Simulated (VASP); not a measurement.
# Cr2C (P-3m1) in VASP: further runs

Runs on Cr2C. Level: PBEsol. Tasks: single point.

Program: VASP 6.6.1. These are calculated values, not measurements. Logs are shortened: lines on timing, memory, paths and dates and some standing lists are left out, and cuts for length are marked.

## 1. The cell of the first run

It takes space group P-3m1 (No. 164, trigonal). Conventional cell: a = 2.816 Å, b = 2.816 Å, c = 4.231 Å, α = 90.00°, β = 90.00°, γ = 120.00°. Within 2.6 Å of Cr (site symmetry 3m) lie 3 C at 1.95 Å. C (site symmetry -3m) has 6 Cr at 1.95 Å within 2.6 Å.

## 2. Single point, PBEsol, collinear spin, antiferromagnetic start

File INCAR:

```
SYSTEM = Cr2C
  PREC = Accurate
  ENCUT = 600
  EDIFF = 1E-6
  ISMEAR = 0
  SIGMA = 0.1
  LREAL = .False.
  LASPH = .True.
  NELM = 200
  ALGO = Normal
  ISIF = 2
  LWAVE = .False.
  LCHARG = .False.
  ISPIN = 2
  MAGMOM = 3 -3 0
  LORBIT = 11
  LMAXMIX = 4
  GGA = PS
  NBANDS = 25
  GGA_COMPAT = .False.
```

File KPOINTS:

```
regular mesh
0
Gamma
  3 3 2
  0 0 0
```

File POSCAR:

```
Cr2C
1.0
    2.8155400000      0.0000000000      0.0000000000
   -1.4077700000      2.4383300000      0.0000000000
    0.0000000000      0.0000000000      4.2309200000
Cr C
2 1
Direct
    0.6666666667      0.3333333333      0.2467100000
    0.3333333333      0.6666666667      0.7532900000
    0.0000000000      0.0000000000      0.5000000000
```

Potentials or basis: VASP PAW PBE potentials, release 64 (Cr_pv, C).

Command:

```console
$ cat potpaw_PBE.64/Cr_pv/POTCAR potpaw_PBE.64/C/POTCAR > POTCAR
$ mpirun -np 1 vasp_std > vasp.out
```

OUTCAR:

```text
SYSTEM = Cr2C
   PREC = Accurate
   ENCUT = 600
   EDIFF = 1E-6
   ISMEAR = 0
   LREAL = .False.
   LASPH = .True.
   NELM = 200
   ISIF = 2
   ISPIN = 2
   LORBIT = 11
   GGA = PS

 ion  position               nearest neighbor table
   1  0.667  0.333  0.247-   3 1.95   3 1.95   3 1.95   2 2.65   2 2.65   2 2.65   2 2.69   2 2.69
                             2 2.69
   2  0.333  0.667  0.753-   3 1.95   3 1.95   3 1.95   1 2.65   1 2.65   1 2.65   1 2.69   1 2.69
                             1 2.69
   3  0.000  0.000  0.500-   1 1.95   2 1.95   1 1.95   2 1.95   1 1.95   2 1.95

  LATTYP: Found a hexagonal cell.
 ALAT       =     2.8155400000
 C/A-ratio  =     1.5027028563

  Lattice vectors:

 A1 = (   2.8155400000,   0.0000000000,   0.0000000000)
 A2 = (  -1.4077700000,   2.4383300000,   0.0000000000)
 A3 = (   0.0000000000,   0.0000000000,   4.2309200000)

Analysis of symmetry for initial positions (statically):
=====================================================================
 Subroutine PRICEL returns:
 Original cell was already a primitive cell.

 Routine SETGRP: Setting up the symmetry group for a
 hexagonal supercell.

 Subroutine GETGRP returns: Found 12 space group operations
 (whereof 12 operations were pure point group operations)
 out of a pool of 24 trial point group operations.

The static configuration has the point symmetry D_3d.

Analysis of symmetry for dynamics (positions and initial velocities):
=====================================================================
 Subroutine PRICEL returns:
 Original cell was already a primitive cell.

 Routine SETGRP: Setting up the symmetry group for a
 hexagonal supercell.

 Subroutine GETGRP returns: Found 12 space group operations
 (whereof 12 operations were pure point group operations)
 out of a pool of 24 trial point group operations.

The dynamic configuration has the point symmetry D_3d.

Analysis of structural, dynamic, and magnetic symmetry:
=====================================================================
 Subroutine PRICEL returns:
 Original cell was already a primitive cell.

 Routine SETGRP: Setting up the symmetry group for a
 hexagonal supercell.

 Subroutine GETGRP returns: Found 12 space group operations
 (whereof 12 operations were pure point group operations)
 out of a pool of 24 trial point group operations.

The overall configuration has the point symmetry D_3d.

 Subroutine INISYM returns: Found 12 space group operations
 (whereof 12 operations are pure point group operations),
 and found     1 'primitive' translations

----------------------------------------------------------------------------------------

                                     Primitive cell

  volume of cell :      29.0462

  direct lattice vectors                    reciprocal lattice vectors
     2.815540000  0.000000000  0.000000000     0.355171654  0.205058380  0.000000000
    -1.407770000  2.438330000  0.000000000     0.000000000  0.410116760  0.000000000
     0.000000000  0.000000000  4.230920000     0.000000000  0.000000000  0.236355214

  length of vectors
     2.815540000  2.815540723  4.230920000     0.410116866  0.410116760  0.236355214

  position of ions in fractional coordinates (direct lattice)
     0.666666667  0.333333333  0.246710000
     0.333333333  0.666666667  0.753290000
     0.000000000  0.000000000  0.500000000

  ion indices of the primitive-cell ions
   primitive index   ion index
                 1           1
                 2           2
                 3           3

----------------------------------------------------------------------------------------

 KPOINTS: regular mesh

Automatic generation of k-mesh.
 Grid dimensions read from file:
 generate k-points for:    3    3    2

 Generating k-lattice:

  Cartesian coordinates                     Fractional coordinates (reciprocal lattice)
     0.118390551  0.068352793  0.000000000     0.333333333  0.000000000  0.000000000
     0.000000000  0.136705587  0.000000000     0.000000000  0.333333333  0.000000000
     0.000000000  0.000000000  0.118177607     0.000000000  0.000000000  0.500000000

  Length of vectors
     0.136705622  0.136705587  0.118177607

  Shift w.r.t. Gamma in fractional coordinates (k-lattice)
     0.000000000  0.000000000  0.000000000

 Subroutine IBZKPT returns following result:
 ===========================================

 Found      6 irreducible k-points:

 Following reciprocal coordinates:
            Coordinates               Weight
  0.000000  0.000000  0.000000      1.000000
  0.333333  0.000000  0.000000      6.000000
  0.333333  0.333333  0.000000      2.000000
  0.000000  0.000000  0.500000      1.000000
  0.333333  0.000000  0.500000      6.000000
  0.333333  0.333333  0.500000      2.000000
   k-points           NKPTS =      6   k-points in BZ     NKDIM =      6   number of bands    NBANDS=     25
   number of dos      NEDOS =    301   number of ions     NIONS =      3
   total plane-waves  NPLWV =  20736
   dimension x,y,z NGX =    24 NGY =   24 NGZ =   36
   dimension x,y,z NGXF=    48 NGYF=   48 NGZF=   72
   ions per type =               2   1
   NGX,Y,Z   is equivalent  to a cutoff of  14.17, 14.17, 14.15 a.u.
   NGXF,Y,Z  is equivalent  to a cutoff of  28.34, 28.34, 28.29 a.u.
 SYSTEM =  Cr2C
   PREC   = accura    normal or accurate (medium, high low for compatibility)
   ISTART =      0    job   : 0-new  1-cont  2-samecut
   ICHARG =      2    charge: 1-file 2-atom 10-const
   ISPIN  =      2    spin polarized calculation?
   LNONCOLLINEAR =      F non collinear calculations
   LSORBIT =      F    spin-orbit coupling
   LASPH  =      T    aspherical Exc in radial PAW
   ENCUT  =  600.0 eV  44.10 Ry    6.64 a.u.   5.62  5.62  8.45*2*pi/ulx,y,z
   NELM   =    200;   NELMIN=  2; NELMDL= -5     # of ELM steps
   EDIFF  = 0.1E-05   stopping-criterion for ELM
   LREAL  =      F    real-space projection
   EDIFFG = 0.1E-04   stopping-criterion for IOM
   NSW    =      0    number of steps for IOM
   IBRION =     -1    ionic relax: 0-MD 1-quasi-New 2-CG
   NFREE  =      0    steps in history (QN), initial steepest desc. (CG)
   ISIF   =      2    stress and relaxation
   ISYM   =      2    0-nonsym 1-usesym 2-fastsym
   POTIM  = 0.5000    time-step for ionic-motion
   TEBEG  =    0.0;   TEEND  =   0.0 temperature during run
   PSTRESS=    0.0 pullay stress
   NELECT =      28.0000    total number of electrons
   NUPDOWN=      -1.0000    fix difference up-down
   EMIN   =  10.00;   EMAX   =-10.00  energy-range for DOS
   EFERMI =   0.00;   METHOD = LEGACY
   ISMEAR =     0;   SIGMA  =   0.10  broadening in eV -4-tet -1-fermi 0-gaus
   EFERMI_NEDOS =   21; number of points for ismear=-14 and -15
   IALGO  =     38    algorithm
   IMIX   =      4    mixing-type and parameters
     AMIX     =   0.40;   BMIX     =  1.00
     AMIX_MAG =   1.60;   BMIX_MAG =  1.00
  volume/ion in A,a.u.               =       9.68        65.34
  Fermi-wavevector in a.u.,A,eV,Ry     =   1.617203  3.056070 35.583932  2.615345
  Thomas-Fermi vector in A             =   2.711666
   LORBIT       =     11    0 simple, 1 ext, 2 COOP (PROOUT), +10 PAW based schemes
   GGA     = PS    functional components
   LHFCALC =     F    Hartree Fock is set to
   AEXX    =    0.0000 exact exchange contribution
   IVDW    =     0    specifies the selected vdW correction
   LEPSILON=     F    determine dielectric tensor
   LRPA    =     F    only Hartree local field effects (RPA)
 spin polarized calculation
 Gauss-broadening in eV      SIGMA  =   0.10
  energy-cutoff  :      600.00
  volume of cell :       29.05
 maximum number of plane-waves:      1000
 NGX is ok and might be reduce to    24
   NGX = 11   NGY = 11   NGZ = 17

 number of electron      27.9999991 magnetization       0.0000000

 number of electron      27.9999991 magnetization      -0.0000000

 Free energy of the ion-electron system (eV)
  ---------------------------------------------------
  ext. energy  EPLUGINS =         0.00000000
  ---------------------------------------------------
  free energy    TOTEN  =       -30.33652638 eV

  energy without entropy =      -30.33645376  energy(sigma->0) =      -30.33649007

 E-fermi :  10.5850     XC(G=0): -13.6700

 val. band max:       10.3307462780   @ k =   0.3333   0.0000   0.0000
 cond. band min:      10.8131818326   @ k =   0.3333   0.3333   0.5000
 fundamental gap:      0.4824355546
 Fermi energy:        10.5849698607

 spin component 1

 k-point     1 :       0.0000    0.0000    0.0000
  band No.  band energies     occupation
      1     -33.1429      1.00000
      2     -32.8441      1.00000
      3     -32.8441      1.00000
      4     -32.3726      1.00000
      5     -32.2353      1.00000
      6     -32.2353      1.00000
[... 17 lines left out ...]
     24      21.5881      0.00000
     25      23.0726      0.00000

 k-point     2 :       0.3333    0.0000    0.0000
  band No.  band energies     occupation
      1     -33.0686      1.00000
      2     -33.0244      1.00000
      3     -32.9021      1.00000
      4     -32.4622      1.00000
      5     -32.4210      1.00000
      6     -32.2819      1.00000
[... 17 lines left out ...]
     24      21.1207      0.00000
     25      23.4177      0.00000

 k-point     3 :       0.3333    0.3333    0.0000
  band No.  band energies     occupation
      1     -33.0732      1.00000
      2     -33.0353      1.00000
      3     -32.9593      1.00000
      4     -32.4576      1.00000
      5     -32.4382      1.00000
      6     -32.4378      1.00000
[... 17 lines left out ...]
     24      19.8844      0.00000
     25      19.9376      0.00000

 k-point     4 :       0.0000    0.0000    0.5000
  band No.  band energies     occupation
      1     -33.0140      1.00000
      2     -32.8408      1.00000
      3     -32.8408      1.00000
      4     -32.5129      1.00000
      5     -32.2388      1.00000
      6     -32.2388      1.00000
[... 17 lines left out ...]
     24      19.7648      0.00000
     25      24.9506      0.00000

 k-point     5 :       0.3333    0.0000    0.5000
  band No.  band energies     occupation
      1     -33.0997      1.00000
      2     -33.0175      1.00000
      3     -32.8927      1.00000
      4     -32.4407      1.00000
      5     -32.4187      1.00000
      6     -32.2919      1.00000
[... 17 lines left out ...]
     24      20.8557      0.00000
     25      22.3667      0.00000

 k-point     6 :       0.3333    0.3333    0.5000
  band No.  band energies     occupation
      1     -33.0874      1.00000
      2     -33.0547      1.00000
      3     -33.0174      1.00000
      4     -32.4583      1.00000
      5     -32.4030      1.00000
      6     -32.3771      1.00000
[... 17 lines left out ...]
     24      17.8863      0.00000
     25      21.7509      0.00000
 Fermi energy:        10.5849698607

 spin component 2

 k-point     1 :       0.0000    0.0000    0.0000
  band No.  band energies     occupation
      1     -33.1429      1.00000
      2     -32.8441      1.00000
      3     -32.8441      1.00000
      4     -32.3726      1.00000
      5     -32.2353      1.00000
      6     -32.2353      1.00000
[... 17 lines left out ...]
     24      21.5881      0.00000
     25      23.0726      0.00000

 k-point     2 :       0.3333    0.0000    0.0000
  band No.  band energies     occupation
      1     -33.0686      1.00000
      2     -33.0244      1.00000
      3     -32.9021      1.00000
      4     -32.4622      1.00000
      5     -32.4210      1.00000
      6     -32.2819      1.00000
[... 17 lines left out ...]
     24      21.1207      0.00000
     25      23.4177      0.00000

 k-point     3 :       0.3333    0.3333    0.0000
  band No.  band energies     occupation
      1     -33.0732      1.00000
      2     -33.0353      1.00000
      3     -32.9593      1.00000
      4     -32.4576      1.00000
      5     -32.4382      1.00000
      6     -32.4378      1.00000
[... 17 lines left out ...]
     24      19.8844      0.00000
     25      19.9376      0.00000

 k-point     4 :       0.0000    0.0000    0.5000
  band No.  band energies     occupation
      1     -33.0140      1.00000
      2     -32.8408      1.00000
      3     -32.8408      1.00000
      4     -32.5129      1.00000
      5     -32.2388      1.00000
      6     -32.2388      1.00000
[... 17 lines left out ...]
     24      19.7648      0.00000
     25      24.9506      0.00000

 k-point     5 :       0.3333    0.0000    0.5000
  band No.  band energies     occupation
      1     -33.0997      1.00000
      2     -33.0175      1.00000
      3     -32.8927      1.00000
      4     -32.4407      1.00000
      5     -32.4187      1.00000
      6     -32.2919      1.00000
[... 17 lines left out ...]
     24      20.8557      0.00000
     25      22.3667      0.00000

 k-point     6 :       0.3333    0.3333    0.5000
  band No.  band energies     occupation
      1     -33.0874      1.00000
      2     -33.0547      1.00000
      3     -33.0174      1.00000
      4     -32.4583      1.00000
      5     -32.4030      1.00000
      6     -32.3771      1.00000
[... 17 lines left out ...]
     24      17.8863      0.00000
     25      21.7509      0.00000

------------------------ aborting loop because EDIFF is reached ----------------------------------------

  FORCE on cell =-STRESS in cart. coord.  units (eV):
  Direction    XX          YY          ZZ          XY          YZ          ZX
  --------------------------------------------------------------------------------------
  -------------------------------------------------------------------------------------
  Total        0.6230897      0.6230901     -2.5079730      0.0000000      0.0000000     -0.0000000
  in kB       34.3694175     34.3694410   -138.3389409      0.0000000      0.0000000     -0.0000000
  external PRESSURE =     -23.2000275 kB  Pullay stress =       0.0000000 kB

 VOLUME and BASIS-vectors are now :
 -----------------------------------------------------------------------------
  energy-cutoff  :      600.00
  volume of cell :       29.05
      direct lattice vectors                 reciprocal lattice vectors
     2.815540000  0.000000000  0.000000000     0.355171654  0.205058380  0.000000000
    -1.407770000  2.438330000  0.000000000     0.000000000  0.410116760  0.000000000
     0.000000000  0.000000000  4.230920000     0.000000000  0.000000000  0.236355214

 POSITION                                       TOTAL-FORCE (eV/Angst)
 -----------------------------------------------------------------------------------
      1.40777      0.81278      1.04381         0.000000     -0.000000      0.680829
     -0.00000      1.62555      3.18711        -0.000000      0.000000     -0.680829
      0.00000      0.00000      2.11546         0.000000      0.000000      0.000000
 -----------------------------------------------------------------------------------
    total drift:                                0.000000      0.000000     -0.000000

  FREE ENERGIE OF THE ION-ELECTRON SYSTEM (eV)
  ---------------------------------------------------
  free  energy   TOTEN  =       -30.3365263825 eV

  energy  without entropy=      -30.3364537628  energy(sigma->0) =      -30.33649007

 total charge

# of ion       s       p       d       tot
------------------------------------------
    1        0.374   6.451   4.319  11.143
    2        0.374   6.451   4.319  11.143
    3        0.907   1.579   0.000   2.486
--------------------------------------------------
tot          1.654  14.480   8.638  24.773

 magnetization (x)

# of ion       s       p       d       tot
------------------------------------------
    1        0.004   0.008   0.548   0.561
    2       -0.004  -0.008  -0.548  -0.561
    3        0.000   0.000   0.000   0.000
--------------------------------------------------
tot          0.000   0.000   0.000   0.000
```

It took 19 s on 1 thread of Intel Xeon Platinum 8259CL at 2.50GHz (Skylake/Cascade Lake), shared host; peak memory 0.16 GiB.

Results:

```
Free energy                                           : -30.3365 eV
Pressure                                              : -2.3 GPa
Largest force                                         : 0.681 eV/Å
Band gap on the k mesh                                : zero (filled and empty bands overlap)
Net moment                                            : 0.00 μB per cell
Site moments                                          : Cr +0.56, -0.56; C +0.00 μB
Valence electrons inside the program's atomic spheres : Cr 11.14; C 2.49
```

Forces on the atoms (eV/Å):
```
Cr   0.000  0.000  0.681
Cr   0.000  0.000 -0.681
C    0.000  0.000  0.000
```

Caveat: the k points lie up to 0.86 Å⁻¹ apart; the PAW data sets were made with another functional, which shifts forces and pressure a little.

(Part 1 of 2 ends here.)
